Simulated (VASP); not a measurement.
# BP: convergence, levels at Γ with a hybrid functional

BP, F-43m (no. 216), 2 atoms in the cell. SCAN0; PAW potentials P, B (PBE set). VASP 6.6.1.

Wanted: direct gap at Γ within 0.02 eV; width of the valence levels at Γ within 0.03 eV; pressure within 0.3 GPa.

Exchange at q = 0: default.

POSCAR:
```
BP
1.0
    0.0000000000      2.2690000000      2.2690000000
    2.2690000000      0.0000000000      2.2690000000
    2.2690000000      2.2690000000      0.0000000000
P B
1 1
Direct
    0.7500000000      0.7500000000      0.7500000000
    0.0000000000      0.0000000000      0.0000000000
```

The series start from k mesh: 6 x 6 x 6; ENCUT (eV): 450; PRECFOCK: Fast; NKRED: 1; LMAXFOCK: 4; EDIFF (eV): 1e-6; ALGO: Normal (ACE). Each series keeps the choices made before it, and each single choice may use up half of a tolerance. Times cover all steps of a run.

## k mesh

| k mesh | Direct gap at Γ (eV) | Width of the valence levels at Γ (eV) | Pressure (GPa) | Time (s) |
|---|---|---|---|---|
| 4 x 4 x 4 | 5.351 | 17.494 | -2.66 | 12 |
| 6 x 6 x 6 | 5.259 | 17.554 | -3.52 | 48 |
| 8 x 8 x 8 (reference) | 5.231 | 17.571 | -3.59 | 144 |

Chosen: 8 x 8 x 8; the next looser run is off by more than half of the tolerance, so convergence isn't shown beyond this value.

## ENCUT (eV)

| ENCUT (eV) | Direct gap at Γ (eV) | Width of the valence levels at Γ (eV) | Pressure (GPa) | Time (s) |
|---|---|---|---|---|
| 300 | 5.229 | 17.578 | -4.63 | 84 |
| 350 | 5.226 | 17.573 | -3.87 | 87 |
| 400 | 5.231 | 17.571 | -3.59 | 140 |
| 450 | 5.231 | 17.571 | -3.59 | 144 |
| 520 | 5.231 | 17.571 | -3.63 | 137 |
| 600 | 5.234 | 17.569 | -3.60 | 219 |
| 700 (reference) | 5.234 | 17.568 | -3.57 | 212 |

Chosen: 400, the loosest value from which every tighter one stays within half of the tolerance.

## PRECFOCK

| PRECFOCK | Direct gap at Γ (eV) | Width of the valence levels at Γ (eV) | Pressure (GPa) | Time (s) |
|---|---|---|---|---|
| Low | 5.231 | 17.571 | -3.60 | 108 |
| Fast | 5.231 | 17.571 | -3.59 | 140 |
| Normal | 5.231 | 17.571 | -3.59 | 183 |
| Accurate (reference) | 5.231 | 17.571 | -3.59 | 774 |

Chosen: Low.

## NKRED

| NKRED | Direct gap at Γ (eV) | Width of the valence levels at Γ (eV) | Pressure (GPa) | Time (s) |
|---|---|---|---|---|
| 2 | 5.381 | 17.473 | -3.76 | 23 |
| EVENONLY | 5.249 | 17.561 | -3.61 | 60 |
| 1 (reference) | 5.231 | 17.571 | -3.60 | 108 |

Chosen: 1; the one before it in the list is off by more than half of the tolerance.

## LMAXFOCK

| LMAXFOCK | Direct gap at Γ (eV) | Width of the valence levels at Γ (eV) | Pressure (GPa) | Time (s) |
|---|---|---|---|---|
| 2 | 5.231 | 17.571 | -3.60 | 109 |
| 4 | 5.231 | 17.571 | -3.60 | 108 |
| 6 (reference) | 5.231 | 17.571 | -3.60 | 110 |

Chosen: 2.

## EDIFF (eV)

| EDIFF (eV) | Direct gap at Γ (eV) | Width of the valence levels at Γ (eV) | Pressure (GPa) | Time (s) |
|---|---|---|---|---|
| 0.0001 | 5.234 | 17.570 | -3.61 | 72 |
| 1e-5 | 5.231 | 17.571 | -3.60 | 92 |
| 1e-6 | 5.231 | 17.571 | -3.60 | 109 |
| 1e-7 (reference) | 5.231 | 17.571 | -3.59 | 127 |

Chosen: 0.0001.

## ALGO

| ALGO | Direct gap at Γ (eV) | Width of the valence levels at Γ (eV) | Pressure (GPa) | Time (s) |
|---|---|---|---|---|
| Normal (ACE) | 5.234 | 17.570 | -3.61 | 72 |
| All | 5.230 | 17.571 | -3.59 | 137 |
| Damped, TIME 0.4 | 5.230 | 17.572 | -3.57 | 110 |
| Normal, LFOCKACE off | 5.234 | 17.570 | -3.61 | 167 |
| Normal, no PBE start | 5.236 | 17.568 | -3.52 | 100 |

Chosen: Normal (ACE); no other choice that stays within half of the tolerance saves 30 % of the time.

A joint check of all choices isn't shown.

## The input

INCAR.step1:
```
  ALGO = Normal
  EDIFF = 1E-5
  ENCUT = 400
  GGA = PE
  GGA_COMPAT = False
  ISIF = 2
  ISMEAR = 0
  KPAR = 4
  LASPH = True
  LCHARG = False
  LREAL = False
  LWAVE = True
  NBANDS = 11
  NELM = 150
  PREC = Accurate
  SIGMA = 0.02
```

INCAR.step2, as INCAR.step1 but for:
```
- EDIFF = 1E-5
- GGA = PE
- LWAVE = True
+ AEXX = 0.25
+ EDIFF = 1E-4
+ HFRCUT = 0
+ ISTART = 1
+ LHFCALC = True
+ LMAXFOCK = 2
+ LMIXTAU = True
+ LWAVE = False
+ METAGGA = SCAN
+ PRECFOCK = Low
```

KPOINTS:
```
Automatic mesh
0
Gamma
  8 8 8
  0 0 0
```

Commands (each step's output is kept before the next begins):
```
cat potpaw_PBE.64/P/POTCAR potpaw_PBE.64/B/POTCAR > POTCAR
cp INCAR.step1 INCAR
mpirun -np 4 vasp_std > vasp.out
cp INCAR.step2 INCAR
mpirun -np 4 vasp_std > vasp.out
```

The chosen input took VASP 6.6.1 72 s on 4 cores (Intel Xeon Platinum 8259CL @ 2.50GHz (Skylake/Cascade Lake)), a shared host.

## An input that fails: one k point

It runs to its end, but against the unchanged starting input it is off by 1.497 eV in the direct gap at Γ, 0.954 eV in the width of the valence levels at Γ, 98.05 GPa in the pressure.

k mesh: 6 × 6 × 6 becomes 1 × 1 × 1.
